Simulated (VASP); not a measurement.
# Mo2N (R-3m) in VASP: single point with r2SCAN

Aim: the single point of Mo2N with r2SCAN.

All numbers are computed with VASP 6.6.1; they aren't measurements. Logs are shortened: lines on timing, memory, paths and dates and some standing lists are left out, and cuts for length are marked.

### Step 1. The cell of the first run

Symmetry: R-3m, No. 166, trigonal system. Conventional cell: a = 2.882 Å, b = 2.882 Å, c = 15.006 Å, α = 90.00°, β = 90.00°, γ = 120.00°. Within 2.9 Å of Mo (site symmetry 3m) lie 3 N at 2.15 Å and 9 Mo at 2.83 to 2.88 Å. Within 2.9 Å of N (site symmetry -3m) lie 6 Mo at 2.15 Å and 6 N at 2.88 Å.

### Step 2. Single point, r2SCAN

File POSCAR:

```
Mo2N
1.0
    1.4407800000      0.8318400000      5.0021000000
   -1.4407800000      0.8318400000      5.0021000000
    0.0000000000     -1.6636700000      5.0021000000
Mo N
2 1
Direct
    0.2428900000      0.2428900000      0.2428900000
    0.7571100000      0.7571100000      0.7571100000
    0.0000000000      0.0000000000      0.0000000000
```

File INCAR.step1:

```
SYSTEM = Mo2N
PREC = Accurate
ENCUT = 660
ISMEAR = -1
SIGMA = 0.1
LREAL = .FALSE.
LASPH = .TRUE.
NELM = 120
NBANDS = 24
GGA = PE
ALGO = Normal
EDIFF = 1E-5
LWAVE = .TRUE.
LCHARG = .FALSE.
GGA_COMPAT = .FALSE.
```

File INCAR.step2:

```
SYSTEM = Mo2N
PREC = Accurate
ENCUT = 660
EDIFF = 1E-6
ISMEAR = -1
SIGMA = 0.1
LREAL = .FALSE.
LASPH = .TRUE.
NELM = 120
ALGO = Normal
ISIF = 2
LWAVE = .FALSE.
LCHARG = .FALSE.
METAGGA = R2SCAN
LMIXTAU = .TRUE.
NBANDS = 24
ISTART = 1
GGA_COMPAT = .FALSE.
```

File KPOINTS:

```
regular mesh
0
G
  9 9 9
  0 0 0
```

Potentials or basis: VASP PAW PBE potentials, release 64 (Mo_sv, N).

On the command line:

```console
> cat potpaw_PBE.64/Mo_sv/POTCAR potpaw_PBE.64/N/POTCAR > POTCAR
> cp INCAR.step1 INCAR
> mpirun -np 1 vasp_std > vasp.out
> cp INCAR.step2 INCAR
> mpirun -np 1 vasp_std > vasp.out
```

OUTCAR:

```text
SYSTEM = Mo2N
   PREC = Accurate
   ENCUT = 660
   EDIFF = 1E-6
   ISMEAR = -1
   LREAL = .FALSE.
   LASPH = .TRUE.
   NELM = 120
   ISIF = 2
   METAGGA = R2SCAN
   ISTART = 1

 ion  position               nearest neighbor table
   1  0.243  0.243  0.243-   3 2.15   3 2.15   3 2.15   2 2.83   2 2.83   2 2.83   2 3.18   2 3.18
                             2 3.18
   2  0.757  0.757  0.757-   3 2.15   3 2.15   3 2.15   1 2.83   1 2.83   1 2.83   1 3.18   1 3.18
                             1 3.18
   3  0.000  0.000  0.000-   2 2.15   2 2.15   1 2.15   1 2.15   2 2.15   1 2.15

  LATTYP: Found a trigonal (rhomboedric) cell.
 ALAT       =     5.2715091960
 COS(alpha) =     0.8505978046

  Lattice vectors:

 A1 = (   1.4407800000,   0.8318400000,   5.0021000000)
 A2 = (  -1.4407800000,   0.8318400000,   5.0021000000)
 A3 = (   0.0000000000,  -1.6636700000,   5.0021000000)

Analysis of symmetry for initial positions (statically):
=====================================================================
 Subroutine PRICEL returns:
 Original cell was already a primitive cell.

 Routine SETGRP: Setting up the symmetry group for a
 trigonal (rhombohedral) supercell.

 Subroutine GETGRP returns: Found 12 space group operations
 (whereof 12 operations were pure point group operations)
 out of a pool of 12 trial point group operations.

The static configuration has the point symmetry D_3d.

Analysis of symmetry for dynamics (positions and initial velocities):
=====================================================================
 Subroutine PRICEL returns:
 Original cell was already a primitive cell.

 Routine SETGRP: Setting up the symmetry group for a
 trigonal (rhombohedral) supercell.

 Subroutine GETGRP returns: Found 12 space group operations
 (whereof 12 operations were pure point group operations)
 out of a pool of 12 trial point group operations.

The dynamic configuration has the point symmetry D_3d.

 Subroutine INISYM returns: Found 12 space group operations
 (whereof 12 operations are pure point group operations),
 and found     1 'primitive' translations

----------------------------------------------------------------------------------------

                                     Primitive cell

  volume of cell :      35.9699

  direct lattice vectors                    reciprocal lattice vectors
     1.440780000  0.831840000  5.002100000     0.347034245  0.200359846  0.066638545
    -1.440780000  0.831840000  5.002100000    -0.347034245  0.200359846  0.066638545
     0.000000000 -1.663670000  5.002100000     0.000000000 -0.400719693  0.066638945

  length of vectors
     5.271509196  5.271509196  5.271508539     0.406223499  0.406223499  0.406222871

  position of ions in fractional coordinates (direct lattice)
     0.242890000  0.242890000  0.242890000
     0.757110000  0.757110000  0.757110000
     0.000000000  0.000000000  0.000000000

  ion indices of the primitive-cell ions
   primitive index   ion index
                 1           1
                 2           2
                 3           3

----------------------------------------------------------------------------------------

 KPOINTS: regular mesh

Automatic generation of k-mesh.
 Grid dimensions read from file:
 generate k-points for:    9    9    9

 Generating k-lattice:

  Cartesian coordinates                     Fractional coordinates (reciprocal lattice)
     0.038559361  0.022262205  0.007404283     0.111111111  0.000000000  0.000000000
    -0.038559361  0.022262205  0.007404283     0.000000000  0.111111111  0.000000000
     0.000000000 -0.044524410  0.007404327     0.000000000  0.000000000  0.111111111

  Length of vectors
     0.045135944  0.045135944  0.045135875

  Shift w.r.t. Gamma in fractional coordinates (k-lattice)
     0.000000000  0.000000000  0.000000000

 Subroutine IBZKPT returns following result:
 ===========================================

 Found     85 irreducible k-points:

 Following reciprocal coordinates:
            Coordinates               Weight
  0.000000  0.000000  0.000000      1.000000
  0.111111  0.000000  0.000000      6.000000
  0.222222  0.000000 -0.000000      6.000000
  0.333333  0.000000 -0.000000      6.000000
  0.444444  0.000000 -0.000000      6.000000
  0.111111  0.111111  0.000000      6.000000
[... 16 lines left out ...]
 -0.333333  0.333333  0.000000      6.000000
  0.444444  0.444444 -0.000000      6.000000
 [... further k-points ...]
   k-points           NKPTS =     85   k-points in BZ     NKDIM =     85   number of bands    NBANDS=     24
   number of dos      NEDOS =    301   number of ions     NIONS =      3
   total plane-waves  NPLWV = 110592
   dimension x,y,z NGX =    48 NGY =   48 NGZ =   48
   dimension x,y,z NGXF=    96 NGYF=   96 NGZF=   96
   ions per type =               2   1
   NGX,Y,Z   is equivalent  to a cutoff of  15.14, 15.14, 15.14 a.u.
   NGXF,Y,Z  is equivalent  to a cutoff of  30.28, 30.28, 30.28 a.u.
 SYSTEM =  Mo2N
   PREC   = accura    normal or accurate (medium, high low for compatibility)
   ISTART =      1    job   : 0-new  1-cont  2-samecut
   ICHARG =      0    charge: 1-file 2-atom 10-const
   ISPIN  =      1    spin polarized calculation?
   LNONCOLLINEAR =      F non collinear calculations
   LSORBIT =      F    spin-orbit coupling
   LASPH  =      T    aspherical Exc in radial PAW
   ENCUT  =  660.0 eV  48.51 Ry    6.96 a.u.  11.04 11.04 11.04*2*pi/ulx,y,z
   NELM   =    120;   NELMIN=  2; NELMDL=  0     # of ELM steps
   EDIFF  = 0.1E-05   stopping-criterion for ELM
   LREAL  =      F    real-space projection
   EDIFFG = 0.1E-04   stopping-criterion for IOM
   NSW    =      0    number of steps for IOM
   IBRION =     -1    ionic relax: 0-MD 1-quasi-New 2-CG
   NFREE  =      0    steps in history (QN), initial steepest desc. (CG)
   ISIF   =      2    stress and relaxation
   ISYM   =      2    0-nonsym 1-usesym 2-fastsym
   POTIM  = 0.5000    time-step for ionic-motion
   TEBEG  =    0.0;   TEEND  =   0.0 temperature during run
   PSTRESS=    0.0 pullay stress
   NELECT =      33.0000    total number of electrons
   NUPDOWN=      -1.0000    fix difference up-down
   EMIN   =  10.00;   EMAX   =-10.00  energy-range for DOS
   EFERMI =   0.00;   METHOD = LEGACY
   ISMEAR =    -1;   SIGMA  =   0.10  broadening in eV -4-tet -1-fermi 0-gaus
   EFERMI_NEDOS =   21; number of points for ismear=-14 and -15
   IALGO  =     38    algorithm
   IMIX   =      4    mixing-type and parameters
     AMIX     =   0.40;   BMIX     =  1.00
     AMIX_MAG =   1.60;   BMIX_MAG =  1.00
  volume/ion in A,a.u.               =      11.99        80.91
  Fermi-wavevector in a.u.,A,eV,Ry     =   1.590742  3.006066 34.428991  2.530459
  Thomas-Fermi vector in A             =   2.689390
   LORBIT       =      0    0 simple, 1 ext, 2 COOP (PROOUT), +10 PAW based schemes
   METAGGA = R2SCAN    functional components
   LHFCALC =     F    Hartree Fock is set to
   AEXX    =    0.0000 exact exchange contribution
   IVDW    =     0    specifies the selected vdW correction
   LEPSILON=     F    determine dielectric tensor
   LRPA    =     F    only Hartree local field effects (RPA)
 non-spin polarized calculation
  energy-cutoff  :      660.00
  volume of cell :       35.97
 maximum number of plane-waves:      1403
 NGX is ok and might be reduce to    48
   NGX = 23   NGY = 23   NGZ = 23

 number of electron      33.0000000 magnetization

 Free energy of the ion-electron system (eV)
  ---------------------------------------------------
  ext. energy  EPLUGINS =         0.00000000
  ---------------------------------------------------
  free energy    TOTEN  =       -62.26386099 eV

  energy without entropy =      -62.21040176  energy(sigma->0) =      -62.23713137

 E-fermi :  12.7234     XC(G=0): -14.6897

 val. band max:       12.7230181103   @ k =   0.4444   0.4444   0.2222
 cond. band min:      12.7294695840   @ k =  -0.4444   0.4444   0.2222
 fundamental gap:      0.0064514737
 Fermi energy:        12.7234087043

 k-point     1 :       0.0000    0.0000    0.0000
  band No.  band energies     occupation
      1     -50.7317      2.00000
      2     -50.5759      2.00000
      3     -24.6193      2.00000
      4     -23.5994      2.00000
      5     -23.5849      2.00000
      6     -23.5849      2.00000
[... 16 lines left out ...]
     23      16.6169      0.00000
     24      20.0459      0.00000

 k-point     2 :       0.1111    0.0000    0.0000
  band No.  band energies     occupation
      1     -50.7114      2.00000
      2     -50.5646      2.00000
      3     -24.5692      2.00000
      4     -23.7237      2.00000
      5     -23.6105      2.00000
      6     -23.5992      2.00000
[... 16 lines left out ...]
     23      16.8239      0.00000
     24      21.1963      0.00000

 k-point     3 :       0.2222    0.0000   -0.0000
  band No.  band energies     occupation
      1     -50.6583      2.00000
      2     -50.5373      2.00000
      3     -24.4338      2.00000
      4     -23.9997      2.00000
      5     -23.9007      2.00000
      6     -23.6747      2.00000
[... 16 lines left out ...]
     23      17.3871      0.00000
     24      23.0522      0.00000

 k-point     4 :       0.3333    0.0000   -0.0000
  band No.  band energies     occupation
      1     -50.5927      2.00000
      2     -50.5106      2.00000
      3     -24.3208      2.00000
      4     -24.2853      2.00000
      5     -24.1728      2.00000
      6     -23.7463      2.00000
[... 16 lines left out ...]
     23      17.9477      0.00000
     24      23.1235      0.00000

 k-point     5 :       0.4444    0.0000   -0.0000
  band No.  band energies     occupation
      1     -50.5410      2.00000
      2     -50.5016      2.00000
      3     -24.5014      2.00000
      4     -24.4600      2.00000
      5     -24.0276      2.00000
      6     -23.8163      2.00000
[... 451 lines left out ...]
 k-point    22 :      -0.4444    0.3333   -0.0000
  band No.  band energies     occupation
      1     -50.5239      2.00000
      2     -50.4920      2.00000
      3     -24.4969      2.00000
      4     -24.3961      2.00000
      5     -24.0958      2.00000
      6     -23.9086      2.00000
[... 16 lines left out ...]
     23      20.7322      0.00000
     24      22.7654      0.00000

 k-point    23 :      -0.3333    0.3333    0.0000
  band No.  band energies     occupation
      1     -50.4999      2.00000
      2     -50.4999      2.00000
      3     -24.3749      2.00000
      4     -24.2821      2.00000
      5     -24.2773      2.00000
      6     -24.0771      2.00000
[... 16 lines left out ...]
     23      22.1682      0.00000
     24      23.3968      0.00000

 k-point    24 :       0.4444    0.4444   -0.0000
  band No.  band energies     occupation
      1     -50.5486      2.00000
      2     -50.4939      2.00000
      3     -24.6290      2.00000
      4     -24.5131      2.00000
      5     -23.9615      2.00000
      6     -23.8487      2.00000
[... 16 lines left out ...]
     23      18.3325      0.00000
     24      21.9263      0.00000

 [... further k-points ...]

------------------------ aborting loop because EDIFF is reached ----------------------------------------

  FORCE on cell =-STRESS in cart. coord.  units (eV):
  Direction    XX          YY          ZZ          XY          YZ          ZX
  --------------------------------------------------------------------------------------
  -------------------------------------------------------------------------------------
  Total        0.1541402      0.1541410      0.0241870      0.0000000      0.0000000      0.0000000
  in kB        6.8657389      6.8657710      1.0773396      0.0000000      0.0000007      0.0000000
  external PRESSURE =       4.9362831 kB  Pullay stress =       0.0000000 kB

 VOLUME and BASIS-vectors are now :
 -----------------------------------------------------------------------------
  energy-cutoff  :      660.00
  volume of cell :       35.97
      direct lattice vectors                 reciprocal lattice vectors
     1.440780000  0.831840000  5.002100000     0.347034245  0.200359846  0.066638545
    -1.440780000  0.831840000  5.002100000    -0.347034245  0.200359846  0.066638545
     0.000000000 -1.663670000  5.002100000     0.000000000 -0.400719693  0.066638945

 POSITION                                       TOTAL-FORCE (eV/Angst)
 -----------------------------------------------------------------------------------
      0.00000      0.00000      3.64488        -0.000000     -0.000000     -0.073842
      0.00000      0.00001     11.36142        -0.000000      0.000000      0.073842
      0.00000      0.00000      0.00000         0.000000      0.000000      0.000000
 -----------------------------------------------------------------------------------
    total drift:                                0.000000     -0.000000     -0.000000

  FREE ENERGIE OF THE ION-ELECTRON SYSTEM (eV)
  ---------------------------------------------------
  free  energy   TOTEN  =       -62.2638609895 eV

  energy  without entropy=      -62.2104017604  energy(sigma->0) =      -62.23713137
```

Run time: 28 min. Hardware: 1 thread of Intel Xeon 8259CL, shared host; peak memory 0.42 GiB.

What came out:

```yaml
Free_energy: -62.2639 eV
Pressure: 0.5 GPa
Largest_force: 0.074 eV/Å
Band_gap_on_the_k_mesh: zero (an odd number of electrons rules out a gap without spin polarisation)
```

Forces on the atoms (eV/Å):
```
Mo   0.000  0.000 -0.074
Mo   0.000  0.000  0.074
N    0.000  0.000  0.000
```

Stress tensor (GPa, compression positive):
```
0.69 0.00 0.00
0.00 0.69 0.00
0.00 0.00 0.11
```

Caveat: the PAW data sets were made with another functional, which shifts forces and pressure a little.
